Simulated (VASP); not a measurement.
# RbSr3 (Pm-3m) in VASP: a series of runs

One crystal, RbSr3, is run at these levels: PBEsol; tasks: single point.

Everything below comes from runs of VASP 6.6.1. Logs are shortened: lines on timing, memory, paths and dates and some standing lists are left out, and cuts for length are marked.

## Step 1: The structure

The structure is cubic, space group Pm-3m (No. 221). The conventional cell has a = 6.247 Å, b = 6.247 Å, c = 6.247 Å, α = 90.00°, β = 90.00°, γ = 90.00°. Rb (site symmetry m-3m) is surrounded by 12 Sr at 4.42 Å. Around Sr (site symmetry 4/mmm) lie 4 Rb at 4.42 Å and 8 Sr at 4.42 Å.

The cell comes from a database or a generator and needn't be the stable form of this composition.

## Step 2: Single point, PBEsol

Input file INCAR:

```
ALGO = Normal
EDIFF = 1E-7
ENCUT = 520
GGA = PS
ISIF = 2
ISMEAR = -1
LASPH = True
LCHARG = True
LELF = True
LREAL = False
LVHAR = True
LWAVE = False
NBANDS = 28
NELM = 100
PREC = Accurate
SIGMA = 0.1
```

Input file KPOINTS:

```
k-points
0
Gamma
  2 2 2
```

Input file POSCAR:

```
RbSr3
1.0
    6.2473900000      0.0000000000      0.0000000000
    0.0000000000      6.2473900000      0.0000000000
    0.0000000000      0.0000000000      6.2473900000
Rb Sr
1 3
Direct
    0.0000000000      0.0000000000      0.0000000000
    0.0000000000      0.5000000000      0.5000000000
    0.5000000000      0.0000000000      0.5000000000
    0.5000000000      0.5000000000      0.0000000000
```

Potentials or basis: VASP PAW PBE potentials, release 64 (Rb_sv, Sr_sv).

Launch:

```
cat potpaw_PBE.64/Rb_sv/POTCAR potpaw_PBE.64/Sr_sv/POTCAR > POTCAR
mpirun -np 1 vasp_std > vasp.out
```

OUTCAR:

```text
EDIFF = 1E-7
   ENCUT = 520
   GGA = PS
   ISIF = 2
   ISMEAR = -1
   LASPH = True
   LREAL = False
   NELM = 100
   PREC = Accurate

 ion  position               nearest neighbor table
   1  0.000  0.000  0.000-   2 4.42   3 4.42   4 4.42   2 4.42   3 4.42   2 4.42   4 4.42   2 4.42
                             3 4.42   4 4.42   3 4.42   4 4.42
   2  0.000  0.500  0.500-   1 4.42   3 4.42   4 4.42   1 4.42   4 4.42   1 4.42   3 4.42   1 4.42
                             3 4.42   4 4.42   4 4.42   3 4.42
   3  0.500  0.000  0.500-   1 4.42   2 4.42   4 4.42   1 4.42   4 4.42   2 4.42   4 4.42   4 4.42
                             1 4.42   2 4.42   1 4.42   2 4.42
   4  0.500  0.500  0.000-   1 4.42   2 4.42   3 4.42   2 4.42   3 4.42   1 4.42   3 4.42   3 4.42
                             1 4.42   2 4.42   2 4.42   1 4.42

  LATTYP: Found a simple cubic cell.
 ALAT       =     6.2473900000

  Lattice vectors:

 A1 = (   6.2473900000,   0.0000000000,   0.0000000000)
 A2 = (   0.0000000000,   6.2473900000,   0.0000000000)
 A3 = (   0.0000000000,   0.0000000000,   6.2473900000)

Analysis of symmetry for initial positions (statically):
=====================================================================
 Subroutine PRICEL returns:
 Original cell was already a primitive cell.

 Routine SETGRP: Setting up the symmetry group for a
 simple cubic supercell.

 Subroutine GETGRP returns: Found 48 space group operations
 (whereof 48 operations were pure point group operations)
 out of a pool of 48 trial point group operations.

The static configuration has the point symmetry O_h .

Analysis of symmetry for dynamics (positions and initial velocities):
=====================================================================
 Subroutine PRICEL returns:
 Original cell was already a primitive cell.

 Routine SETGRP: Setting up the symmetry group for a
 simple cubic supercell.

 Subroutine GETGRP returns: Found 48 space group operations
 (whereof 48 operations were pure point group operations)
 out of a pool of 48 trial point group operations.

The dynamic configuration has the point symmetry O_h .

 Subroutine INISYM returns: Found 48 space group operations
 (whereof 48 operations are pure point group operations),
 and found     1 'primitive' translations

----------------------------------------------------------------------------------------

                                     Primitive cell

  volume of cell :     243.8349

  direct lattice vectors                    reciprocal lattice vectors
     6.247390000  0.000000000  0.000000000     0.160066844  0.000000000  0.000000000
     0.000000000  6.247390000  0.000000000     0.000000000  0.160066844  0.000000000
     0.000000000  0.000000000  6.247390000     0.000000000  0.000000000  0.160066844

  length of vectors
     6.247390000  6.247390000  6.247390000     0.160066844  0.160066844  0.160066844

  position of ions in fractional coordinates (direct lattice)
     0.000000000  0.000000000  0.000000000
     0.000000000  0.500000000  0.500000000
     0.500000000  0.000000000  0.500000000
     0.500000000  0.500000000  0.000000000

  ion indices of the primitive-cell ions
   primitive index   ion index
                 1           1
                 2           2
                 3           3
                 4           4

----------------------------------------------------------------------------------------

 KPOINTS: k-points

Automatic generation of k-mesh.
 Grid dimensions read from file:
 generate k-points for:    2    2    2

 Generating k-lattice:

  Cartesian coordinates                     Fractional coordinates (reciprocal lattice)
     0.080033422  0.000000000  0.000000000     0.500000000  0.000000000  0.000000000
     0.000000000  0.080033422  0.000000000     0.000000000  0.500000000  0.000000000
     0.000000000  0.000000000  0.080033422     0.000000000  0.000000000  0.500000000

  Length of vectors
     0.080033422  0.080033422  0.080033422

  Shift w.r.t. Gamma in fractional coordinates (k-lattice)
     0.000000000  0.000000000  0.000000000

 Subroutine IBZKPT returns following result:
 ===========================================

 Found      4 irreducible k-points:

 Following reciprocal coordinates:
            Coordinates               Weight
  0.000000  0.000000  0.000000      1.000000
  0.500000  0.000000  0.000000      3.000000
  0.500000  0.500000  0.000000      3.000000
  0.500000  0.500000  0.500000      1.000000
   k-points           NKPTS =      4   k-points in BZ     NKDIM =      4   number of bands    NBANDS=     28
   number of dos      NEDOS =    301   number of ions     NIONS =      4
   total plane-waves  NPLWV = 110592
   dimension x,y,z NGX =    48 NGY =   48 NGZ =   48
   dimension x,y,z NGXF=    96 NGYF=   96 NGZF=   96
   ions per type =               1   3
   NGX,Y,Z   is equivalent  to a cutoff of  12.77, 12.77, 12.77 a.u.
   NGXF,Y,Z  is equivalent  to a cutoff of  25.55, 25.55, 25.55 a.u.
 SYSTEM =  unknown system
   PREC   = accura    normal or accurate (medium, high low for compatibility)
   ISTART =      0    job   : 0-new  1-cont  2-samecut
   ICHARG =      2    charge: 1-file 2-atom 10-const
   ISPIN  =      1    spin polarized calculation?
   LNONCOLLINEAR =      F non collinear calculations
   LSORBIT =      F    spin-orbit coupling
   LASPH  =      T    aspherical Exc in radial PAW
   ENCUT  =  520.0 eV  38.22 Ry    6.18 a.u.  11.62 11.62 11.62*2*pi/ulx,y,z
   NELM   =    100;   NELMIN=  2; NELMDL= -5     # of ELM steps
   EDIFF  = 0.1E-06   stopping-criterion for ELM
   LREAL  =      F    real-space projection
   EDIFFG = 0.1E-05   stopping-criterion for IOM
   NSW    =      0    number of steps for IOM
   IBRION =     -1    ionic relax: 0-MD 1-quasi-New 2-CG
   NFREE  =      0    steps in history (QN), initial steepest desc. (CG)
   ISIF   =      2    stress and relaxation
   ISYM   =      2    0-nonsym 1-usesym 2-fastsym
   POTIM  = 0.5000    time-step for ionic-motion
   TEBEG  =    0.0;   TEEND  =   0.0 temperature during run
   PSTRESS=    0.0 pullay stress
   NELECT =      39.0000    total number of electrons
   NUPDOWN=      -1.0000    fix difference up-down
   EMIN   =  10.00;   EMAX   =-10.00  energy-range for DOS
   EFERMI =   0.00;   METHOD = LEGACY
   ISMEAR =    -1;   SIGMA  =   0.10  broadening in eV -4-tet -1-fermi 0-gaus
   EFERMI_NEDOS =   21; number of points for ismear=-14 and -15
   IALGO  =     38    algorithm
   IMIX   =      4    mixing-type and parameters
     AMIX     =   0.40;   BMIX     =  1.00
     AMIX_MAG =   1.60;   BMIX_MAG =  1.00
  volume/ion in A,a.u.               =      60.96       411.37
  Fermi-wavevector in a.u.,A,eV,Ry     =   0.888651  1.679306 10.744521  0.789700
  Thomas-Fermi vector in A             =   2.010108
   LORBIT       =      0    0 simple, 1 ext, 2 COOP (PROOUT), +10 PAW based schemes
   GGA     = PS    functional components
   LHFCALC =     F    Hartree Fock is set to
   AEXX    =    0.0000 exact exchange contribution
   IVDW    =     0    specifies the selected vdW correction
   LEPSILON=     F    determine dielectric tensor
   LRPA    =     F    only Hartree local field effects (RPA)
 non-spin polarized calculation
  energy-cutoff  :      520.00
  volume of cell :      243.83
 maximum number of plane-waves:      6704
 NGX is ok and might be reduce to    48
   NGX = 23   NGY = 23   NGZ = 23

 number of electron      39.0000001 magnetization

 Free energy of the ion-electron system (eV)
  ---------------------------------------------------
  ext. energy  EPLUGINS =         0.00000000
  ---------------------------------------------------
  free energy    TOTEN  =        -6.43928128 eV

  energy without entropy =       -6.33815298  energy(sigma->0) =       -6.38871713

 E-fermi :   1.1804     XC(G=0):  -7.0084

 val. band max:        0.9996942608   @ k =   0.5000   0.5000   0.5000
 cond. band min:       1.2918100769   @ k =   0.5000   0.0000   0.0000
 fundamental gap:      0.2921158161
 Fermi energy:         1.1803547157

 k-point     1 :       0.0000    0.0000    0.0000
  band No.  band energies     occupation
      1     -35.8508      2.00000
      2     -35.8424      2.00000
      3     -35.8424      2.00000
      4     -26.8761      2.00000
      5     -17.8704      2.00000
      6     -17.8704      2.00000
[... 20 lines left out ...]
     27       3.5607      0.00000
     28       3.5607      0.00000

 k-point     2 :       0.5000    0.0000    0.0000
  band No.  band energies     occupation
      1     -35.8480      2.00000
      2     -35.8452      2.00000
      3     -35.8424      2.00000
      4     -26.8761      2.00000
      5     -17.8537      2.00000
      6     -17.8537      2.00000
[... 20 lines left out ...]
     27       2.9646      0.00000
     28       3.0230      0.00000

 k-point     3 :       0.5000    0.5000    0.0000
  band No.  band energies     occupation
      1     -35.8451      2.00000
      2     -35.8451      2.00000
      3     -35.8451      2.00000
      4     -26.8760      2.00000
      5     -17.8758      2.00000
      6     -17.8378      2.00000
[... 20 lines left out ...]
     27       2.5513      0.00000
     28       2.8985      0.00000

 k-point     4 :       0.5000    0.5000    0.5000
  band No.  band energies     occupation
      1     -35.8451      2.00000
      2     -35.8451      2.00000
      3     -35.8451      2.00000
      4     -26.8760      2.00000
      5     -17.8763      2.00000
      6     -17.8763      2.00000
[... 20 lines left out ...]
     27       3.0056      0.00000
     28       3.3882      0.00000

------------------------ aborting loop because EDIFF is reached ----------------------------------------

  FORCE on cell =-STRESS in cart. coord.  units (eV):
  Direction    XX          YY          ZZ          XY          YZ          ZX
  --------------------------------------------------------------------------------------
  -------------------------------------------------------------------------------------
  Total       -1.1444828     -1.1444828     -1.1444828      0.0000000     -0.0000000      0.0000000
  in kB       -7.5201069     -7.5201069     -7.5201069      0.0000000     -0.0000000      0.0000000
  external PRESSURE =      -7.5201069 kB  Pullay stress =       0.0000000 kB

 VOLUME and BASIS-vectors are now :
 -----------------------------------------------------------------------------
  energy-cutoff  :      520.00
  volume of cell :      243.83
      direct lattice vectors                 reciprocal lattice vectors
     6.247390000  0.000000000  0.000000000     0.160066844  0.000000000  0.000000000
     0.000000000  6.247390000  0.000000000     0.000000000  0.160066844  0.000000000
     0.000000000  0.000000000  6.247390000     0.000000000  0.000000000  0.160066844

 POSITION                                       TOTAL-FORCE (eV/Angst)
 -----------------------------------------------------------------------------------
      0.00000      0.00000      0.00000         0.000000      0.000000      0.000000
      0.00000      3.12370      3.12370         0.000000      0.000000      0.000000
      3.12370      0.00000      3.12370         0.000000      0.000000      0.000000
      3.12370      3.12370      0.00000         0.000000      0.000000      0.000000
 -----------------------------------------------------------------------------------
    total drift:                                0.000000     -0.000000     -0.000000

  FREE ENERGIE OF THE ION-ELECTRON SYSTEM (eV)
  ---------------------------------------------------
  free  energy   TOTEN  =        -6.4392812849 eV

  energy  without entropy=       -6.3381529774  energy(sigma->0) =       -6.38871713
```

Wall time 46 s (1 thread of AMD EPYC 7R13 (Zen 3), shared host); peak memory 0.28 GiB.

What came out:

```yaml
Free_energy: -6.4393 eV
Pressure: -0.8 GPa
Band_gap_on_the_k_mesh: none (metal or under the smearing width)
```

Caveat: the k mesh is coarse (spacing up to 0.50 Å⁻¹), so the values aren't converged; the PAW data sets were made with another functional, which shifts forces and pressure a little.

## Step 3: Single point, PBEsol

Input file INCAR:

```
  PREC = Accurate
  ENCUT = 520
  EDIFF = 1E-7
  ISMEAR = -1
  SIGMA = 0.1
  LREAL = False
  LASPH = True
  NELM = 60
  ALGO = Normal
  ISIF = 2
  LWAVE = False
  LCHARG = False
  GGA = PS
  NBANDS = 28
```

Input file KPOINTS:

```
Automatic mesh
0
Gamma
  3 3 3
```

POSCAR is that of step 2.

Potentials or basis: VASP PAW PBE potentials, release 64 (Rb_sv, Sr_sv).

Launch:

```
cat potpaw_PBE.64/Rb_sv/POTCAR potpaw_PBE.64/Sr_sv/POTCAR > POTCAR
mpirun -np 1 vasp_std > vasp.out
```

Run time: 56 s. Hardware: 1 thread of AMD EPYC 7R13 (Zen 3), shared host; peak memory 0.28 GiB.

Results (log left out):

```
Free energy            : -6.1297 eV
Pressure               : -0.4 GPa
Band gap on the k mesh : none (metal or under the smearing width)
```

Levels at points of the mesh, in eV from the Fermi level:
| k point | band 17 | band 18 | band 19 | band 20 | band 21 | band 22 |
| --- | --- | --- | --- | --- | --- | --- |
| (0.00, 0.00, 0.00) | -3.31 | -0.40 | -0.40 | -0.36 | 0.55 | 0.55 |

Caveat: the PAW data sets were made with another functional, which shifts forces and pressure a little.

## Step 4: Single point, PBEsol

Input file INCAR:

```
SYSTEM = RbSr3
PREC     = Accurate       ! precision mode
ENCUT    = 520            ! plane-wave cutoff, eV
EDIFF    = 1E-6           ! SCF threshold, eV
ISMEAR   = -1             ! smearing method
SIGMA    = 0.1            ! smearing width, eV
LREAL    = .FALSE.        ! projectors in reciprocal space
LASPH    = .TRUE.         ! aspherical terms in the spheres
NELM     = 100            ! most SCF steps
ALGO     = Normal         ! electronic algorithm
ISIF     = 2              ! what is computed and relaxed
LWAVE    = .FALSE.        ! write WAVECAR
LCHARG   = .FALSE.        ! write CHGCAR
GGA      = PS             ! functional
NBANDS   = 28             ! bands
```

Input file KPOINTS:

```
Automatic mesh
0
G
  4 4 4
  0 0 0
```

POSCAR is that of step 3.

Launch:

```
cat potpaw_PBE.64/Rb_sv/POTCAR potpaw_PBE.64/Sr_sv/POTCAR > POTCAR
mpirun -np 1 vasp_std > vasp.out
```

Wall time 2.2 min (1 thread of AMD EPYC 7R13 (Zen 3), shared host); peak memory 0.3 GiB.

It converged, with:

```
Free energy            : -6.0635 eV
Pressure               : -0.4 GPa
Band gap on the k mesh : none (metal or under the smearing width)
```

Levels at points of the mesh, in eV from the Fermi level:
```tsv
k point	band 17	band 18	band 19	band 20	band 21	band 22	band 23	band 24
(0.00, 0.00, 0.00)	-3.25	-0.33	-0.33	-0.30	0.62	0.62	0.62	1.17
(0.50, 0.00, 0.00)	-2.22	-1.91	0.26	0.45	0.82	0.82	0.86	0.86
(0.50, 0.50, 0.00)	-1.30	-1.15	-1.15	-0.67	0.76	1.14	1.14	1.21
(0.50, 0.50, 0.50)	-0.98	-0.98	-0.98	-0.32	-0.04	0.40	0.40	0.40
```

Caveat: the PAW data sets were made with another functional, which shifts forces and pressure a little.

## Step 5: Single point, PBEsol

Input file INCAR:

```
SYSTEM = RbSr3
ALGO     = Normal         ! electronic algorithm
EDIFF    = 1E-6           ! SCF threshold, eV
ENCUT    = 520            ! plane-wave cutoff, eV
GGA      = PS             ! functional
ISIF     = 2              ! what is computed and relaxed
ISMEAR   = -1             ! smearing method
LASPH    = .True.         ! aspherical terms in the spheres
LCHARG   = .False.        ! write CHGCAR
LREAL    = .False.        ! projectors in reciprocal space
LWAVE    = .False.        ! write WAVECAR
NBANDS   = 28             ! bands
NELM     = 60             ! most SCF steps
PREC     = Accurate       ! precision mode
SIGMA    = 0.1            ! smearing width, eV
```

Input file KPOINTS:

```
k-points
0
Gamma
  5 5 5
  0 0 0
```

POSCAR is that of step 4.

Launch:

```
cat potpaw_PBE.64/Rb_sv/POTCAR potpaw_PBE.64/Sr_sv/POTCAR > POTCAR
mpirun -np 1 vasp_std > vasp.out
```

Run time: 2.4 min. Hardware: 1 thread of AMD EPYC 7R13 (Zen 3), shared host; peak memory 0.3 GiB.

It converged, with:

```yaml
Free_energy: -6.0593 eV
Pressure: -0.4 GPa
Band_gap_on_the_k_mesh: none (metal or under the smearing width)
```

Levels at points of the mesh, in eV from the Fermi level:
```tsv
k point	band 16	band 17	band 18	band 19	band 20	band 21	band 22	band 23	band 24	band 25
(0.00, 0.00, 0.00)	-12.05	-3.24	-0.31	-0.31	-0.29	0.63	0.63	0.63	1.18	1.18
```

Caveat: the PAW data sets were made with another functional, which shifts forces and pressure a little.

## Step 6: Overview

```csv
k mesh,mesh quality,gap on the mesh (eV),pressure (GPa)
2 × 2 × 2,coarse,none,-0.8
3 × 3 × 3,not flagged,none,-0.4
4 × 4 × 4,not flagged,none,-0.4
5 × 5 × 5,not flagged,none,-0.4
```

Alike in all rows: task single point; level PBEsol; potentials or basis VASP PAW PBE potentials, release 64 (Rb_sv, Sr_sv); no spin polarisation; cell as given; cutoff (eV) 520; smearing fermi-dirac 0.1 eV.

Caveats: some runs use coarse meshes; the PAW data sets were made with another functional, which shifts forces and pressure a little.

Absolute energies hang on the potentials; compare differences alone.
